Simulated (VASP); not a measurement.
# Ca3V8O24 (a cell with a defect) in VASP: single point with HSE06

Aim: the single point of Ca3V8O24 (a cell with a defect) with HSE06.

All numbers are computed with VASP 6.6.1; they aren't measurements. Logs are shortened: lines on timing, memory, paths and dates and some standing lists are left out, and cuts for length are marked.

## 1. The cell of the first run

The cell holds a defect, 35 atoms: a = 8.027 Å, b = 11.336 Å, c = 11.018 Å, α = 42.06°, β = 91.62°, γ = 66.85°.

## 2. Single point, HSE06

Input file POSCAR:

```
Ca3V8O24
1.0
   -1.6434437300      3.6165548400      6.9751947100
    8.7619534100      0.0000000000      7.1928536600
   10.4053971300      3.6165548400      0.2176589500
Ca V O
3 8 24
Direct
   -0.4999667100      0.4993985300     -0.5001234300
   -0.0000938000     -0.0005008000      0.4997950500
    0.4998998000      0.4995325100     -0.0002455600
    0.2178983300      0.4478942200      0.2828647800
    0.2175804800      0.4618536700      0.7821112400
    0.7163118700      0.9648928800      0.2833235500
    0.7168923100      0.9488801900      0.7818433000
    0.2829647600      0.0500296500      0.2177262400
    0.2834923200      0.0341312000      0.7162079000
    0.7822667000      0.5371130100      0.2174628300
    0.7819528000      0.5510888600      0.7167196700
    0.4232034500      0.1900367100      0.0705770300
    0.4283518800      0.1554896600      0.5713910400
    0.9247561200      0.6757492700      0.0749752600
    0.9291236100      0.6841335200      0.5764405000
    0.0707490800      0.3148001900      0.4230816600
    0.0750896700      0.3231898700      0.9246016300
    0.5715389700      0.8434106100      0.4281653300
    0.5766079700      0.8089310700      0.9290139200
    0.2772915000      0.5726238500      0.2796524900
    0.2557628800      0.6208951300      0.7439157100
    0.7560820200      0.1252312100      0.2436075800
    0.7202408900      0.1297367300      0.7224517000
    0.3147117400      0.4235689400      0.1677571100
    0.3198150000      0.4224212700      0.6799689400
    0.8125033900      0.9191758200      0.1869974200
    0.8320008100      0.9061918200      0.6850743300
    0.2797145400      0.8691444200      0.2771082700
    0.2436805100      0.8737424300      0.7560472700
    0.7440556000      0.3780757100      0.2556769400
    0.7225529300      0.4262597000      0.7201023600
    0.1678788900      0.0926277000      0.3145632000
    0.1872382900      0.0800757800      0.8123562500
    0.6801501200      0.5765088900      0.3196718900
    0.6851280500      0.5755051300      0.8317711300
```

Input file INCAR.step1:

```
SYSTEM = Ca3V8O24
  PREC = Accurate
  ENCUT = 520
  EDIFF = 1E-5
  ISMEAR = 0
  SIGMA = 0.01
  LREAL = Auto
  LASPH = .True.
  NELM = 60
  ALGO = Normal
  ISIF = 2
  LWAVE = .True.
  LCHARG = .False.
  NBANDS = 162
  GGA = PE
  NELECT = 280.0
  LUSENCCL = .False.
```

Input file INCAR.step2:

```
SYSTEM = Ca3V8O24
  PREC = Accurate
  ENCUT = 520
  EDIFF = 1E-6
  ISMEAR = 0
  SIGMA = 0.01
  LREAL = Auto
  LASPH = .True.
  NELM = 60
  ALGO = Normal
  ISIF = 2
  LWAVE = .False.
  LCHARG = .False.
  GGA = PE
  LHFCALC = .True.
  HFSCREEN = 0.2079
  PRECFOCK = Fast
  NBANDS = 162
  ISTART = 1
  NELECT = 280.0
  LUSENCCL = .False.
```

Input file KPOINTS:

```
Automatic mesh
0
Gamma
  1 1 1
  0 0 0
```

Potentials or basis: VASP PAW PBE potentials, release 64 (Ca_sv, V_sv, O).

Started as:

```
$ cat potpaw_PBE.64/Ca_sv/POTCAR potpaw_PBE.64/V_sv/POTCAR potpaw_PBE.64/O/POTCAR > POTCAR
$ cp INCAR.step1 INCAR
$ mpirun -np 1 vasp_gam > vasp.out
$ cp INCAR.step2 INCAR
$ mpirun -np 1 vasp_gam > vasp.out
```

OUTCAR:

```text
SYSTEM = Ca3V8O24
   PREC = Accurate
   ENCUT = 520
   EDIFF = 1E-6
   ISMEAR = 0
   LREAL = Auto
   LASPH = .True.
   NELM = 60
   ISIF = 2
   GGA = PE
   LHFCALC = .True.
   HFSCREEN = 0.2079
   PRECFOCK = Fast
   ISTART = 1
   NELECT = 280.0

 ion  position               nearest neighbor table
   1  0.500  0.499  0.500-  31 2.32  23 2.32  28 2.32  20 2.32  25 2.32  34 2.32
   2  1.000  0.999  0.500-  27 2.27  32 2.27  22 2.31  29 2.31  30 2.34  21 2.34
   3  0.500  0.500  1.000-  24 2.27  35 2.27  29 2.31  22 2.31  21 2.34  30 2.34
   4  0.218  0.448  0.283-  20 1.64  24 1.64  14 1.89  13 1.90  16 2.03
   5  0.218  0.462  0.782-  25 1.63  21 1.68  12 1.87  15 1.87  17 2.02
   6  0.716  0.965  0.283-  26 1.59  22 1.70  12 1.90  15 1.90  18 1.97
   7  0.717  0.949  0.782-  23 1.64  27 1.64  14 1.89  13 1.90  19 2.03
   8  0.283  0.050  0.218-  28 1.64  32 1.64  17 1.89  18 1.90  12 2.03
   9  0.283  0.034  0.716-  33 1.59  29 1.70  16 1.90  19 1.90  13 1.97
  10  0.782  0.537  0.217-  34 1.63  30 1.68  19 1.87  16 1.87  14 2.02
  11  0.782  0.551  0.717-  31 1.64  35 1.64  17 1.89  18 1.90  15 2.03
  12  0.423  0.190  0.071-   5 1.87   6 1.90   8 2.03
  13  0.428  0.155  0.571-   4 1.90   7 1.90   9 1.97
  14  0.925  0.676  0.075-   7 1.89   4 1.89  10 2.02
  15  0.929  0.684  0.576-   5 1.87   6 1.90  11 2.03
  16  0.071  0.315  0.423-  10 1.87   9 1.90   4 2.03
  17  0.075  0.323  0.925-   8 1.89  11 1.89   5 2.02
  18  0.572  0.843  0.428-  11 1.90   8 1.90   6 1.97
  19  0.577  0.809  0.929-  10 1.87   9 1.90   7 2.03
  20  0.277  0.573  0.280-   4 1.64   1 2.32
  21  0.256  0.621  0.744-   5 1.68   2 2.34   3 2.34
  22  0.756  0.125  0.244-   6 1.70   2 2.31   3 2.31
  23  0.720  0.130  0.722-   7 1.64   1 2.32
  24  0.315  0.424  0.168-   4 1.64   3 2.27
  25  0.320  0.422  0.680-   5 1.63   1 2.32
  26  0.813  0.919  0.187-   6 1.59
  27  0.832  0.906  0.685-   7 1.64   2 2.27
  28  0.280  0.869  0.277-   8 1.64   1 2.32
  29  0.244  0.874  0.756-   9 1.70   3 2.31   2 2.31
  30  0.744  0.378  0.256-  10 1.68   2 2.34   3 2.34
  31  0.723  0.426  0.720-  11 1.64   1 2.32
  32  0.168  0.093  0.315-   8 1.64   2 2.27
  33  0.187  0.080  0.812-   9 1.59
  34  0.680  0.577  0.320-  10 1.63   1 2.32
  35  0.685  0.576  0.832-  11 1.64   3 2.27

  LATTYP: Found a base centered monoclinic cell.
 ALAT       =    14.3323757304
 B/A-ratio  =     0.5046692758
 C/A-ratio  =     0.7909491046
 COS(beta)  =    -0.4403374340

  Lattice vectors:

 A1 = (   1.6434437300,  -3.6165548400,  -6.9751947100)
 A2 = (   1.6434437200,   3.6165548400,  -6.9751947100)
 A3 = (   8.7619534100,   0.0000000000,   7.1928536600)

Analysis of symmetry for initial positions (statically):
=====================================================================
 Subroutine PRICEL returns:
 Original cell was already a primitive cell.

 Routine SETGRP: Setting up the symmetry group for a
 base centered monoclinic supercell.

 Subroutine GETGRP returns: Found  1 space group operations
 (whereof  1 operations were pure point group operations)
 out of a pool of  4 trial point group operations.

The static configuration has the point symmetry C_1 .

Analysis of symmetry for dynamics (positions and initial velocities):
=====================================================================
 Subroutine PRICEL returns:
 Original cell was already a primitive cell.

 Routine SETGRP: Setting up the symmetry group for a
 base centered monoclinic supercell.

 Subroutine GETGRP returns: Found  1 space group operations
 (whereof  1 operations were pure point group operations)
 out of a pool of  4 trial point group operations.

The dynamic configuration has the point symmetry C_1 .

 Subroutine INISYM returns: Found  1 space group operations
 (whereof  1 operations are pure point group operations),
 and found     1 'primitive' translations

----------------------------------------------------------------------------------------

                                     Primitive cell

  volume of cell :     527.5641

  direct lattice vectors                    reciprocal lattice vectors
    -1.643443730  3.616554840  6.975194710    -0.049308417  0.138253123  0.060064903
     8.761953410  0.000000000  7.192853660     0.046324228 -0.138253123  0.082597158
    10.405397130  3.616554840  0.217658950     0.049308417  0.138253123 -0.060064903

  length of vectors
     8.027061570 11.336179750 11.018127507     0.158597095  0.167577297  0.158597095

  position of ions in fractional coordinates (direct lattice)
     0.500033290  0.499398530  0.499876570
     0.999906200  0.999499200  0.499795050
     0.499899800  0.499532510  0.999754440
     0.217898330  0.447894220  0.282864780
     0.217580480  0.461853670  0.782111240
     0.716311870  0.964892880  0.283323550
[... 27 lines left out ...]
     0.680150120  0.576508890  0.319671890
     0.685128050  0.575505130  0.831771130

  ion indices of the primitive-cell ions
   primitive index   ion index
                 1           1
                 2           2
                 3           3
                 4           4
                 5           5
                 6           6
[... 27 lines left out ...]
                34          34
                35          35

----------------------------------------------------------------------------------------

 KPOINTS: Automatic mesh

Automatic generation of k-mesh.
 Grid dimensions read from file:
 generate k-points for:    1    1    1

 Generating k-lattice:

  Cartesian coordinates                     Fractional coordinates (reciprocal lattice)
    -0.049308417  0.138253123  0.060064903     1.000000000  0.000000000  0.000000000
     0.046324228 -0.138253123  0.082597158     0.000000000  1.000000000  0.000000000
     0.049308417  0.138253123 -0.060064903     0.000000000  0.000000000  1.000000000

  Length of vectors
     0.158597095  0.167577297  0.158597095

  Shift w.r.t. Gamma in fractional coordinates (k-lattice)
     0.000000000  0.000000000  0.000000000

 Subroutine IBZKPT returns following result:
 ===========================================

 Found      1 irreducible k-points:

 Following reciprocal coordinates:
            Coordinates               Weight
  0.000000  0.000000  0.000000      1.000000
   k-points           NKPTS =      1   k-points in BZ     NKDIM =      1   number of bands    NBANDS=    162
   number of dos      NEDOS =    301   number of ions     NIONS =     35
   total plane-waves  NPLWV = 423360
   dimension x,y,z NGX =    60 NGY =   84 NGZ =   84
   dimension x,y,z NGXF=   120 NGYF=  168 NGZF=  168
   ions per type =               3   8  24
   NGX,Y,Z   is equivalent  to a cutoff of  12.43, 12.32, 12.67 a.u.
   NGXF,Y,Z  is equivalent  to a cutoff of  24.85, 24.64, 25.35 a.u.
 SYSTEM =  Ca3V8O24
   PREC   = accura    normal or accurate (medium, high low for compatibility)
   ISTART =      1    job   : 0-new  1-cont  2-samecut
   ICHARG =      0    charge: 1-file 2-atom 10-const
   ISPIN  =      1    spin polarized calculation?
   LNONCOLLINEAR =      F non collinear calculations
   LSORBIT =      F    spin-orbit coupling
   LASPH  =      T    aspherical Exc in radial PAW
   ENCUT  =  520.0 eV  38.22 Ry    6.18 a.u.  14.93 21.08 20.49*2*pi/ulx,y,z
   NELM   =     60;   NELMIN=  2; NELMDL=  0     # of ELM steps
   EDIFF  = 0.1E-05   stopping-criterion for ELM
   LREAL  =      T    real-space projection
   EDIFFG = 0.1E-04   stopping-criterion for IOM
   NSW    =      0    number of steps for IOM
   IBRION =     -1    ionic relax: 0-MD 1-quasi-New 2-CG
   NFREE  =      0    steps in history (QN), initial steepest desc. (CG)
   ISIF   =      2    stress and relaxation
   ISYM   =      3    0-nonsym 1-usesym 2-fastsym
   POTIM  = 0.5000    time-step for ionic-motion
   TEBEG  =    0.0;   TEEND  =   0.0 temperature during run
   PSTRESS=    0.0 pullay stress
   NELECT =     280.0000    total number of electrons
   NUPDOWN=      -1.0000    fix difference up-down
   EMIN   =  10.00;   EMAX   =-10.00  energy-range for DOS
   EFERMI =   0.00;   METHOD = LEGACY
   ISMEAR =     0;   SIGMA  =   0.01  broadening in eV -4-tet -1-fermi 0-gaus
   EFERMI_NEDOS =   21; number of points for ismear=-14 and -15
   IALGO  =     38    algorithm
   IMIX   =      1    mixing-type and parameters
     AMIX     =   0.40;   BMIX     =  1.00
     AMIX_MAG =   1.60;   BMIX_MAG =  1.00
  volume/ion in A,a.u.               =      15.07       101.72
  Fermi-wavevector in a.u.,A,eV,Ry     =   1.325468  2.504770 23.903589  1.756864
  Thomas-Fermi vector in A             =   2.454926
   LORBIT       =      0    0 simple, 1 ext, 2 COOP (PROOUT), +10 PAW based schemes
   GGA     = PE    functional components
   LHFCALC =     T    Hartree Fock is set to
   PRECFOCK=fast      Normal, Fast or Accurate (Low or Medium for compatibility)
   ENCUT4O =  -1.0   cutoff for four orbital integrals eV
   NKREDX  =     1    reduce k-point grid by
   NKREDY  =     1    reduce k-point grid by
   NKREDZ  =     1    reduce k-point grid by
   AEXX    =    0.2500 exact exchange contribution
   HFSCREEN=    0.2079 screening length (either q_TF or 0.3 A-1)
   HFSCREENC=   0.2079 screening length for correlation (either q_TF or 0.3 A-1)
   ENCUTFOCK=  -1.0 apply spherical cutoff to Coloumb kernel
   IVDW    =     0    specifies the selected vdW correction
   LEPSILON=     F    determine dielectric tensor
   LRPA    =     F    only Hartree local field effects (RPA)
 non-spin polarized calculation
 Gauss-broadening in eV      SIGMA  =   0.01
  energy-cutoff  :      520.00
  volume of cell :      527.56
 maximum number of plane-waves:      7082
 NGX is ok and might be reduce to    60
  NGX = 32; NGY = 48; NGZ = 42

 number of electron     280.0000013 magnetization

 Free energy of the ion-electron system (eV)
  ---------------------------------------------------
  ext. energy  EPLUGINS =         0.00000000
  ---------------------------------------------------
  free energy    TOTEN  =      -348.98791666 eV

  energy without entropy =     -348.98791666  energy(sigma->0) =     -348.98791666

 E-fermi :  -1.0497     XC(G=0):  -7.4395

 val. band max:       -1.1989835152   @ k =   0.0000   0.0000   0.0000
 cond. band min:       3.3091426365   @ k =   0.0000   0.0000   0.0000
 fundamental gap:      4.5081261517
 Fermi energy:        -1.0497192786

 k-point     1 :       0.0000    0.0000    0.0000
  band No.  band energies     occupation
      1     -69.7534      2.00000
      2     -69.7530      2.00000
      3     -69.3751      2.00000
      4     -69.3749      2.00000
      5     -69.3728      2.00000
      6     -69.3727      2.00000
[... 144 lines left out ...]
    151       4.4064      0.00000
    152       4.4775      0.00000
 [bands above 152 left out]

------------------------ aborting loop because EDIFF is reached ----------------------------------------

  FORCE on cell =-STRESS in cart. coord.  units (eV):
  Direction    XX          YY          ZZ          XY          YZ          ZX
  --------------------------------------------------------------------------------------
  -------------------------------------------------------------------------------------
  Total        7.0353504      7.8052729     10.6077203      0.0403147      0.0275838     -1.7385334
  in kB       21.3658954     23.7040992     32.2149471      0.1224329      0.0837702     -5.2798114
  external PRESSURE =      25.7616472 kB  Pullay stress =       0.0000000 kB

 VOLUME and BASIS-vectors are now :
 -----------------------------------------------------------------------------
  energy-cutoff  :      520.00
  volume of cell :      527.56
      direct lattice vectors                 reciprocal lattice vectors
    -1.643443730  3.616554840  6.975194710    -0.049308417  0.138253123  0.060064903
     8.761953410  0.000000000  7.192853660     0.046324228 -0.138253123  0.082597158
    10.405397130  3.616554840  0.217658950     0.049308417  0.138253123 -0.060064903

 POSITION                                       TOTAL-FORCE (eV/Angst)
 -----------------------------------------------------------------------------------
      8.75534      3.61623      7.18873        -0.000217     -0.001167     -0.000221
     12.31484      5.42375     14.27258        -0.000260     -0.000197      0.000268
     13.95817      5.42358      7.29757        -0.000605      0.000745      0.000305
      6.50965      1.81104      4.80309        -0.142913      0.033744      0.610806
     11.82734      3.61544      5.00995        -0.320890     -0.001712      0.436872
     10.22522      3.61524     11.99842        -0.376963      0.001132      0.444395
[... 27 lines left out ...]
      7.25987      3.61591      8.96050        -0.691787      0.003054      0.257766
     12.57149      5.48595      9.09947        -0.627801     -0.025295      0.281802
 -----------------------------------------------------------------------------------
    total drift:                               -0.009054      0.008630     -0.011883

  FREE ENERGIE OF THE ION-ELECTRON SYSTEM (eV)
  ---------------------------------------------------
  free  energy   TOTEN  =      -348.9879166567 eV

  energy  without entropy=     -348.9879166567  energy(sigma->0) =     -348.98791666
```

Wall time 5.3 min (1 × NVIDIA H100 80GB with 1 thread of AMD EPYC 7R13 (Zen 3), shared host); peak memory 1.6 GiB.

Results:

```yaml
Free_energy: -348.9879 eV
Largest_force: 0.738 eV/Å
```

Forces on the atoms (eV/Å):
```
Ca   0.000 -0.001  0.000
Ca   0.000  0.000  0.000
Ca  -0.001  0.001  0.000
V   -0.143  0.034  0.611
V   -0.321 -0.002  0.437
V   -0.377  0.001  0.444
V   -0.144 -0.038  0.605
V    0.140  0.041 -0.608
V    0.379  0.000 -0.448
V    0.330  0.006 -0.434
V    0.141 -0.036 -0.613
O    0.017 -0.046 -0.059
O    0.040  0.005 -0.099
O    0.009  0.000 -0.105
O    0.016  0.046 -0.055
O   -0.015 -0.045  0.054
O   -0.009  0.000  0.107
O   -0.039 -0.006  0.099
O   -0.018  0.043  0.059
O   -0.440 -0.175 -0.559
O   -0.398 -0.001 -0.543
O   -0.360 -0.003 -0.509
O   -0.435  0.173 -0.559
O    0.624  0.026 -0.279
O    0.691 -0.002 -0.258
O    0.606  0.002 -0.137
O    0.627 -0.023 -0.280
O    0.436 -0.174  0.561
O    0.361  0.002  0.512
O    0.399 -0.001  0.543
O    0.436  0.172  0.559
O   -0.625  0.024  0.278
O   -0.607 -0.001  0.137
O   -0.692  0.003  0.258
O   -0.628 -0.025  0.282
```

Caveat: the k points lie up to 1.00 Å⁻¹ apart, too coarse for converged energies, forces and pressures; the cell carries a net charge on a neutralising background, which shifts energy and pressure; the cell is charged against a uniform background, so pressure and absolute levels hang on convention; the PAW data sets were made with another functional, which shifts forces and pressure a little.
